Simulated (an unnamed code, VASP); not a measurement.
## Pb (fcc) in two plane-wave programs

Aim: how closely do two programs agree when they are given the same cell, functional and k mesh? The cell is taken from a series of runs on this material, whose earlier steps may have relaxed, scaled, displaced or heated it; both programs get it as it stands.

Calculated with the unnamed code; plane waves, with VASP 6.6.1 beside it; PBE0.

## Step 1: The structure

The structure is cubic, space group Fm-3m (No. 225). The conventional cell has a = 4.932 Å, b = 4.932 Å, c = 4.932 Å, α = 90.00°, β = 90.00°, γ = 90.00°. Nearest to Pb lie 12 Pb at 3.49 Å.

## Step 2: VASP: single point, PBE0

With cell and atoms fixed, the geometry can't cause a difference; cores, projectors, grids and the points listed under the comparison can.

Lines of VASP's logs that name or quote its potential files are left out.

The run reads the wave functions of an earlier VASP run, which isn't shown here.

INCAR

```
SYSTEM = Pb
PREC = Accurate
ENCUT = 400
EDIFF = 1E-06
NELM = 100
ISMEAR = -1
SIGMA = 0.05
LREAL = .FALSE.
ALGO = Normal
LHFCALC = .TRUE.
AEXX = 0.25
GGA = PE
LASPH = .TRUE.
NBANDS = 13
PRECFOCK = Fast
LORBIT = 11
LWAVE = .FALSE.
LCHARG = .FALSE.
KPAR = 8
ISIF = 2
```

POSCAR

```
Pb
1.0
    0.0000000000      2.4662443818      2.4662443818
    2.4662443818      0.0000000000      2.4662443818
    2.4662443818      2.4662443818      0.0000000000
Pb
1
Direct
    0.0000000000      0.0000000000      0.0000000000
```

KPOINTS

```
Automatic mesh
0
Gamma
8 8 8
0 0 0
```

PAW data sets: Pb_d (PBE family, release 64).

Command:

```
$ mpirun -np 8 vasp_std
```

Numbers of over 12 decimals in the logs are rounded to 6 here.

The log of the run:

```text
[banner, memory and clock lines left out]
running    8 mpi-ranks, on    1 nodes
 distrk:  each k-point on    1 cores,    8 groups
 distr:  one band on    1 cores,    1 groups

 POSCAR found type information on POSCAR Pb
 POSCAR found :  1 types and       1 ions
|                                                                             |
|           W    W    AA    RRRRR   N    N  II  N    N   GGGG   !!!           |
|           W    W   A  A   R    R  NN   N  II  NN   N  G    G  !!!           |
|           W    W  A    A  R    R  N N  N  II  N N  N  G       !!!           |
|           W WW W  AAAAAA  RRRRR   N  N N  II  N  N N  G  GGG   !            |
|           WW  WW  A    A  R   R   N   NN  II  N   NN  G    G                |
|           W    W  A    A  R    R  N    N  II  N    N   GGGG   !!!           |
|                                                                             |
|     For optimal performance we recommend to set                             |
|       NCORE = 2 up to number-of-cores-per-socket                            |
|     NCORE specifies how many cores store one orbital (NPAR=cpu/NCORE).      |
|     This setting can greatly improve the performance of VASP for DFT.       |
|     The default, NCORE=1 might be grossly inefficient on modern             |
|     multi-core architectures or massively parallel machines. Do your        |
|     Unfortunately you need to use the default for GW and RPA                |
|     calculations (for HF NCORE is supported but not extensively tested      |
|     yet).                                                                   |
|                                                                             |

 LDA part: xc-table for (Slater+PW92), standard interpolation
 found WAVECAR, reading the header
 POSCAR, INCAR and KPOINTS ok, starting setup
 FFT: planning ... GRIDC
 FFT: planning ... GRID_SOFT
 FFT: planning ... GRID
 reading WAVECAR
 the WAVECAR file was read successfully
 initial charge from wavefunction
 entering main loop
       N       E                     dE             d eps       ncg     rms          rms(c)
DAV:   1    -0.456198789661E+01   -0.45620E+01   -0.20607E-01   859   0.732E+00    0.325E-01
DAV:   2    -0.456390582667E+01   -0.19179E-02   -0.65633E-03   959   0.709E-01    0.202E-01
DAV:   3    -0.456377459276E+01    0.13123E-03   -0.10524E-03  1004   0.517E-01    0.104E-01
DAV:   4    -0.456380875545E+01   -0.34163E-04   -0.14303E-04  1116   0.202E-01    0.576E-02
DAV:   5    -0.456382912332E+01   -0.20368E-04   -0.14037E-05  1005   0.613E-02    0.337E-02
DAV:   6    -0.456383789673E+01   -0.87734E-05   -0.22172E-06   909   0.190E-02    0.204E-02
DAV:   7    -0.456384187619E+01   -0.39795E-05   -0.46210E-07   597   0.715E-03    0.125E-02
DAV:   8    -0.456384382287E+01   -0.19467E-05   -0.31861E-07   557   0.568E-03    0.779E-03
DAV:   9    -0.456384486188E+01   -0.10390E-05   -0.16707E-07   557   0.552E-03    0.475E-03
DAV:  10    -0.456384542707E+01   -0.56519E-06   -0.91971E-08   527   0.336E-03
   1 F= -.45638454E+01 E0= -.45634158E+01  d E =-.859251E-03
```

OUTCAR, selected parts (step 2):

```text
ion  position               nearest neighbor table
   1  0.000  0.000  0.000-

  LATTYP: Found a face centered cubic cell.
 ALAT       =     4.9324887636

 Subroutine GETGRP returns: Found 48 space group operations
 (whereof 48 operations were pure point group operations)

The static configuration has the point symmetry O_h .

 Found     29 irreducible k-points:

   k-points           NKPTS =     29   k-points in BZ     NKDIM =    512   number of bands    NBANDS=     13

   dimension x,y,z NGX =    24 NGY =   24 NGZ =   24
   dimension x,y,z NGXF=    48 NGYF=   48 NGZF=   48

   ENCUT  =  400.0 eV  29.40 Ry    5.42 a.u.   5.69  5.69  5.69*2*pi/ulx,y,z

   NELECT =      14.0000    total number of electrons

 k-points in reciprocal lattice and weights: Automatic mesh
   0.00000000  0.00000000  0.00000000       0.002
   0.12500000  0.00000000  0.00000000       0.016
   0.25000000  0.00000000  0.00000000       0.016
   0.37500000  0.00000000  0.00000000       0.016
   0.50000000  0.00000000  0.00000000       0.008
   0.12500000  0.12500000  0.00000000       0.012
   0.25000000  0.12500000  0.00000000       0.047
   0.37500000  0.12500000  0.00000000       0.047
   0.50000000  0.12500000  0.00000000       0.047
[...]
-0.37500000  0.50000000  0.12500000       0.023
  -0.25000000  0.50000000  0.25000000       0.012

  exchange ACFDT corr.  =         0.00000000  see jH, gK, PRB 81, 115126

 average (electrostatic) potential at core
       1 -83.9432

 E-fermi :   7.1731

 k-point     1 :       0.0000    0.0000    0.0000
  band No.  band energies     occupation
    ...
      2     -12.0835      2.00000
      3     -12.0835      2.00000
      4     -11.9301      2.00000
      5     -11.9301      2.00000
      6      -6.2727      2.00000
      7      16.0055      0.00000
      8      16.0055      0.00000
      9      16.0055      0.00000
     10      18.2006      0.00000
     11      19.9656      0.00000
    ...

 k-point     2 :       0.1250    0.0000    0.0000
  band No.  band energies     occupation
    ...
      2     -12.0619      2.00000
      3     -12.0619      2.00000
      4     -11.9298      2.00000
      5     -11.9298      2.00000
      6      -5.9316      2.00000
      7      12.8818      0.00000
      8      15.6137      0.00000
      9      15.6137      0.00000
     10      17.7384      0.00000
     11      21.1051      0.00000
    ...

 k-point     3 :       0.2500    0.0000    0.0000
  band No.  band energies     occupation
    ...
      2     -12.0446      2.00000
      3     -12.0446      2.00000
      4     -11.8934      2.00000
      5     -11.8934      2.00000
      6      -4.9085      2.00000
      7       8.4193      0.00000
      8      14.8596      0.00000
      9      14.8596      0.00000
     10      17.3824      0.00000
     11      20.0357      0.00000
    ...

  Total        0.3255975      0.3255975      0.3255975     -0.0000000      0.0000000     -0.0000000
  in kB       17.3881456     17.3881456     17.3881456     -0.0000000      0.0000000     -0.0000000
  external PRESSURE =      17.3881456 kB  Pullay stress =       0.0000000 kB

  energy-cutoff  :      400.00
  volume of cell :       30.00
      direct lattice vectors                 reciprocal lattice vectors
     0.000000000  2.466244382  2.466244382    -0.202737411  0.202737411  0.202737411
     2.466244382  0.000000000  2.466244382     0.202737411 -0.202737411  0.202737411
     2.466244382  2.466244382  0.000000000     0.202737411  0.202737411 -0.202737411

 POSITION                                       TOTAL-FORCE (eV/Angst)
 -----------------------------------------------------------------------------------
      0.00000      0.00000      0.00000         0.000000     -0.000000     -0.000000
 -----------------------------------------------------------------------------------
    total drift:                               -0.000000     -0.000000     -0.000000

  FREE ENERGIE OF THE ION-ELECTRON SYSTEM (eV)
  ---------------------------------------------------
  free  energy   TOTEN  =        -4.5638454271 eV

  energy  without entropy=       -4.5629861757  energy(sigma->0) =       -4.56341580

 total charge
# of ion       s       p       d       tot
------------------------------------------
    1        1.428   0.744   9.812  11.983

[... 3 further parts left out ...]
```

The run ends at a pressure of 1.74 GPa.

## Step 3: unnamed code: single point, PBE0

The unnamed code runs on its default PAW (the set named soft_2) files.

The same cell, functional, mesh and smearing now go to the unnamed code.

input.yaml

```yaml
crystal:
  lattice:
    - [0.0, 2.4662443818, 2.4662443818]
    - [2.4662443818, 0.0, 2.4662443818]
    - [2.4662443818, 2.4662443818, 0.0]
  atoms:
    - { symbol: Pb, position: [0.0, 0.0, 0.0] }
basis:
  ecutwfc: 420
  xc_grid: 2
hamiltonian:
  xc: pbe0
kpoints:
  mp_grid: { grid: [8, 8, 8] }
scf:
  occupations: { method: fermi_dirac, width: 0.05 }
  max_iter: 150
output:
  forces: true
  stress: true
checkpoint:
  write: "../Pb.pbe0.run"
  compress: false
  write_wavefunctions: false
  write_every: 100000
```

Command:

```
$ dft run input.yaml --threads 8 --pin off --max-ram 13189MiB --backend cpu --events-out ev --progress --plain --runs-dir out
```

The log of the run:

```text
Warning: output.stress: scf.convergence.dr2_threshold = 1e-7 eV (the SCF's general default) is looser than the 1e-10 eV advised for a printed stress (1e-10 eV for each atom of the cell: 1). What an SCF threshold leaves in a stress goes as its square root, and in the free energy as the threshold itself, and one threshold admits the most on a small cell: [figures from the program's tests cut] Set scf.convergence.dr2_threshold to 1e-10 eV or tighter. The threshold is an SCF's pass mark: one that does not reach it within its budget of iterations ends unconverged, or closes short of it on a stop that the run arms, and scf.convergence.dr2_threshold's page says what that costs each kind of run
Warning: output.stress: scf.exx.energy_threshold = 1e-6 eV is looser than the 1e-8 eV advised for a stress under a hybrid functional (1e-8 eV for each atom of the cell: 1). Every SCF of the exchange loop can meet its threshold on dr2 while the loop round them stops early: no threshold on dr2 bounds what that leaves in the stress. Set scf.exx.energy_threshold to 1e-8 eV or tighter. The threshold is the loop's pass mark: a loop that does not reach it within its budget of cycles ends unconverged, and scf.exx.energy_threshold's page has the law
Engine: dft, aarch64-unknown-linux-gnu
Pseudopotentials: kind: paw
Pseudopotential: Pb, paw, valence charge 14, recommended cutoff 420 eV (normal), Pb.paw
Functional definition: PBE0
  parameter a = 0.25
  parameter kappa = 0.804
  parameter beta = 0.066725
  exchange = (1 - a)*pbe_x(kappa = kappa, mu = beta*pi^2/3) + a*exact_x
  correlation = pbe_c(beta = beta)
Crystal: 1 atoms, lattice volume = 30.001 Å³
Basis set: ecut = 420 eV, 561 PW (Γ), exchange–correlation on 48×48×48 points (8 copies of the dense FFT grid, shifted against one another)
Bands: 11, of which v1, the nominal top of the filled ones, is band 7 counted from 1 (6 counted from 0)
Symmetry: 48 space group operations
Space group: Fm-3m (ITA 225), of the structure as read, at distance tolerance 3.1e-5 Å
k-points: 29 of 512
Non-local potential: Pb, projectors of the file, l = 0: 2, l = 1: 2, l = 2: 2, l = 3: 2
PAW form: soft (Blöchl's): semilocal exchange-correlation on the pseudo side does not see the compensation charge
PAW frozen core: Pb, regenerated for the run's functional, and the local potential with it (the file was generated under x = pbe(κ = 0.804, μ = 0.219515), c = pbe(β = 0.066725))
PAW one-centre angular grid: Pb, 590 points (default); XC on 64 Gauss nodes
Initial density: superposition of atomic densities (neutral atoms: chi_scale 0, normalization atom), corrected by the library's trained network
Initial wavefunctions: pseudopotential atomic-orbital guess
Functional: x = pbe(κ = 0.804, μ = 0.219515), c = pbe(β = 0.066725), warm-up for x = 0.75 pbe(κ = 0.804, μ = 0.219515) + 0.25 exact, c = pbe(β = 0.066725)
SCF iter   1: F=—  HF=-11906.412852 eV  |F-HF|=—  |Δ(HF+E_count)|=         —  Δρ=6.33e-4  dr2=1.47e-4  ethr=1.77e-3  ⟨swp⟩=10.7  Hψ=1565  notcnv=0
preconditioner: auto → none  [insulator: Δε(μ)=0.254 eV  Ē_g=20.040 eV  σ=0.050 eV  W_gap=0.85  n_scr=8 (ndim 8)  ℏωp=25.4 eV  f_vac=0.000  D(μ)=0.28/eV (n_scr^D=0)]
SCF iter   2: F=—  HF=-11906.412969 eV  |F-HF|=—  |Δ(HF+E_count)|=   1.17e-4  Δρ=3.12e-4  dr2=1.63e-5  ethr=1.05e-6  ⟨swp⟩=4.4  Hψ=992  notcnv=0  defer=5
SCF iter   3: F=—  HF=-11906.412982 eV  |F-HF|=—  |Δ(HF+E_count)|=   1.25e-5  Δρ=1.23e-4  dr2=2.34e-6  ethr=1.16e-7  ⟨swp⟩=2.1  Hψ=530  notcnv=0  defer=2
iter 4 solved again at ethr=1.51e-10 eV; its pass at ethr=1.67e-8 eV (dr2=2.12e-8 eV) is discarded
SCF iter   4: F=—  HF=-11906.412984 eV  |F-HF|=—  |Δ(HF+E_count)|=   2.43e-6  Δρ=1.09e-5  dr2=1.62e-8  ethr=1.51e-10  ⟨swp⟩=4.0  Hψ=1395  notcnv=0
eigensolver tolerance schedule: the retry pair's looser diagonalisation over-reported the residual by 0.31 of it (diagonalisation noise at 0.31 of the residual, at the tolerance the schedule requests for it); recorded, not acted on — ethr = c·dr2/N_el stays at c = 1.0e-1
SCF iter   5: F=—  HF=-11906.412984 eV  |F-HF|=—  |Δ(HF+E_count)|=   1.86e-8  Δρ=3.95e-6  dr2=1.98e-9  ethr=1.16e-10  ⟨swp⟩=3.0  Hψ=563  notcnv=0
SCF iter   6: F=-11906.412984 eV  HF=-11906.412984 eV  |F-HF|=9.09e-12  |Δ(HF+E_count)|=   5.57e-9  Δρ=2.68e-7  dr2=1.44e-11  ethr=1.42e-11  ⟨swp⟩=3.4  Hψ=725  notcnv=0
SCF 1 converged in 6 iterations: F = -11906.412984 eV  dr2 = 1.44e-11
  greatest PAW one-centre occupation: 0.978 electrons in one spin orbital (limit 2), on the Pb atom at site 0 (counted from 0), in its partial waves of l = 2
Initial density: handed on by an earlier stage of this run
Initial wavefunctions: those handed on with the density
Functional: x = 0.75 pbe(κ = 0.804, μ = 0.219515) + 0.25 exact, c = pbe(β = 0.066725)
Frozen-core exchange: fock
iter 1 solved again at ethr=5.06e-5 eV; its pass at ethr=1.00e-1 eV (dr2=7.08e-3 eV) is discarded
SCF iter   1: F=—  HF=-11906.972054 eV  |F-HF|=—  |Δ(HF+E_count)|=         —  Δρ=6.14e-3  dr2=6.80e-3  ethr=5.06e-5  ⟨swp⟩=4.6  Hψ=1748  notcnv=0
preconditioner: auto → none  [insulator: Δε(μ)=0.568 eV  Ē_g=22.878 eV  σ=0.050 eV  W_gap=0.96  n_scr=8 (ndim 8)  ℏωp=25.4 eV  f_vac=0.000  D(μ)=0.08/eV (n_scr^D=0)]
SCF iter   2: F=—  HF=-11906.972420 eV  |F-HF|=—  |Δ(HF+E_count)|=   3.66e-4  Δρ=2.59e-3  dr2=1.05e-3  ethr=4.71e-5  ⟨swp⟩=3.0  Hψ=660  notcnv=0
SCF iter   3: F=—  HF=-11906.972474 eV  |F-HF|=—  |Δ(HF+E_count)|=   5.45e-5  Δρ=3.32e-4  dr2=5.40e-5  ethr=7.46e-6  ⟨swp⟩=3.3  Hψ=787  notcnv=0
SCF iter   4: F=—  HF=-11906.972457 eV  |F-HF|=—  |Δ(HF+E_count)|=   1.72e-5  Δρ=2.95e-4  dr2=1.89e-5  ethr=3.82e-7  ⟨swp⟩=3.8  Hψ=743  notcnv=0
SCF iter   5: F=-11906.972447 eV  HF=-11906.972449 eV  |F-HF|=2.17e-6  |Δ(HF+E_count)|=   7.58e-6  Δρ=9.65e-5  dr2=2.53e-6  ethr=1.34e-7  ⟨swp⟩=2.4  Hψ=547  notcnv=0
SCF 2 stopped early in 5 iterations: F = -11906.972447 eV  dr2 = 2.53e-6
  greatest PAW one-centre occupation: 0.979 electrons in one spin orbital (limit 2), on the Pb atom at site 0 (counted from 0), in its partial waves of l = 2
hybrid outer 1: dexx = +2.507e-3 eV, tail = 1.13e-5 eV
Frozen-core exchange: fock
SCF iter   1: F=—  HF=-11906.972391 eV  |F-HF|=—  |Δ(HF+E_count)|=         —  Δρ=1.46e-5  dr2=5.18e-8  ethr=4.03e-7  ⟨swp⟩=5.1  Hψ=865  notcnv=0
preconditioner: auto → none  [insulator: Δε(μ)=0.597 eV  Ē_g=22.813 eV  σ=0.050 eV  W_gap=0.96  n_scr=8 (ndim 8)  ℏωp=25.4 eV  f_vac=0.000  D(μ)=0.08/eV (n_scr^D=0)]
SCF iter   2: F=-11906.972392 eV  HF=-11906.972392 eV  |F-HF|=2.02e-9  |Δ(HF+E_count)|=   3.80e-7  Δρ=9.68e-6  dr2=1.09e-8  ethr=2.72e-10  ⟨swp⟩=4.7  Hψ=1031  notcnv=0  defer=2
SCF 3 converged in 2 iterations: F = -11906.972392 eV  dr2 = 1.09e-8
  Residual-converged pass: ⟨swp⟩=3.0  Hψ=591  notcnv=0  max |occ|·‖R‖ = 2.4e-6 eV (tolerance 2.4e-6 eV)  dr2=1.09e-8  dr2_onsite=3.19e-10  max |Δocc| = 2.9e-13
hybrid outer 2: dexx = +1.884e-7 eV, tail = 2.53e-8 eV, Δε = 1.68e-3 eV (about 9.71e-5 eV left of the loop's levels)
hybrid SCF converged: 2 outer / 7 inner (+6 warm-up), last move |dexx| = 1.88e-7 eV, tail = 2.53e-8 eV
Stability not checked: this state was not tested for a lower state beside it, because the functional holds exact exchange (a hybrid, or Hartree-Fock), whose exchange loop this test does not read (fock_operator; see scf.lower_state_search)
Free energy (F): -11906.972392 eV
Frozen-core exchange: fock
Harris-Foulkes:  -11906.972392 eV  (|F-HF|=2.02e-9)
Internal energy: -11906.971521 eV  (E = F + TS)
E sigma→0 (E₀):  -11906.971956 eV
Entropy (-TS):   -0.000870 eV (-0.870 meV/atom)
Fermi energy:    10.922806 eV
--- Per-component energies (eV) ---
  E_band       = -62.856430
  E_kinetic    = 288.782705
  E_local      = -1008.368331  (includes V_loc(G=0)·N_el)
  E_nonlocal   = 349.550987
  E_hartree    = 402.690164
  E_xc         = -169.694086
  E_vxc        = -102.271933  (∫ρ·V_xc dr)
  E_exx        = -36.966290  (= α·E_x^exact, valence–valence)
  E_paw        = -10421.624141  (= ΣΔE_a)
  E_vpaw       = -321.999453  (= ΣTr[D̂ρ^β])
  E_aug_tail   = 0.000052  (compensation charges beyond the density's cutoff)
  E_ewald      = -1311.710655
  E_core_change = 0.368073  (= ΣΔE_core)
  E_smearing   = -0.000870  (= −TS)
  E_closure    = 0.000000  (closes the sum)
  Σ components = -11906.972392   (vs F -11906.972392, Δ=0.00e0)
--- Forces (eV/Å), atoms counted from 1 ---
  atom   1  Pb    -0.00000000    -0.00000000    -0.00000000
  max |Σ_I F_I| component: 9.86e-32 eV/Å
--- Stress (GPa, compression-positive) ---
        1.822901       0.000000       0.000000
        0.000000       1.822901       0.000000
       -0.000000       0.000000       1.822901
  P = ⅓ Tr σ = 1.8229 GPa (18.229 kbar)
--- Band table (eV; the first three rows and the last of 29) ---
  k-point 0: bands = ["-8.3908", "-8.3908", "-8.3908", "-8.2369", "-8.2369", "-2.5473", "19.7137", "19.7137", "19.7137"]
  k-point 1: bands = ["-8.3928", "-8.3693", "-8.3693", "-8.2367", "-8.2367", "-2.2076", "16.6015", "19.3248", "19.3248"]
  k-point 2: bands = ["-8.4034", "-8.3518", "-8.3518", "-8.2004", "-8.2004", "-1.1829", "12.0989", "18.5704", "18.5704"]
  k-point 28: bands = ["-8.3816", "-8.3307", "-8.3307", "-8.1878", "-8.0591", "3.5293", "9.1613", "9.1613", "11.5474"]
  guard bands above this table: 2 of the run's 11 bands. The solve was not asked for them (output.publish_guard_bands: true or output.eigenvalues: true publishes all)
```

Run time: 8.4 s. Hardware: 8 threads of Arm Neoverse V2, shared host.

Reading the cycles: dr2 is the Hartree energy of the density residual (eV), the measure of convergence; HF is the Harris–Foulkes estimate of the energy, which meets the free energy F at convergence.

The run ends at a pressure of 1.82 GPa.

## Step 4: Differences

Known differences besides the potentials themselves: exact exchange at q = 0 is treated differently, which shows on coarse meshes; VASP keeps PBE cores, the unnamed code makes them for the functional; the cutoff is 420 eV in the unnamed code and 400 eV in VASP; VASP takes a coarser grid for exact exchange (PRECFOCK = Fast). Total energies have different zeros and are not compared.

Compared:

```tsv
quantity	unnamed code	VASP	difference
pressure (GPa)	1.82	1.74	+0.08
```

## Step 5: Outcome

```json
{
  "difference in pressure (single point, PBE0)": "0.084 GPa"
}
```

In words: The difference in pressure is 0.084 GPa (single point, PBE0), within the 1 GPa picked in this series as the mark of a large difference. How closely two codes agree says nothing of how well the functional describes the real material.

[Lines on the potential files, build, host, timing and source positions are cut from VASP's logs without a mark.]

[Logs are printed without paths, hosts, clocks, repeated set-up lines and the standing remarks that a program may print on its own settings, such as how far it seeks lower states.]

[Hosts, paths, dates, database ids (printed as entryN), source tags and the programs' standing remarks are cut or masked in the printed files.]

[VASP runs that did not converge can be left out without a line of their own.]
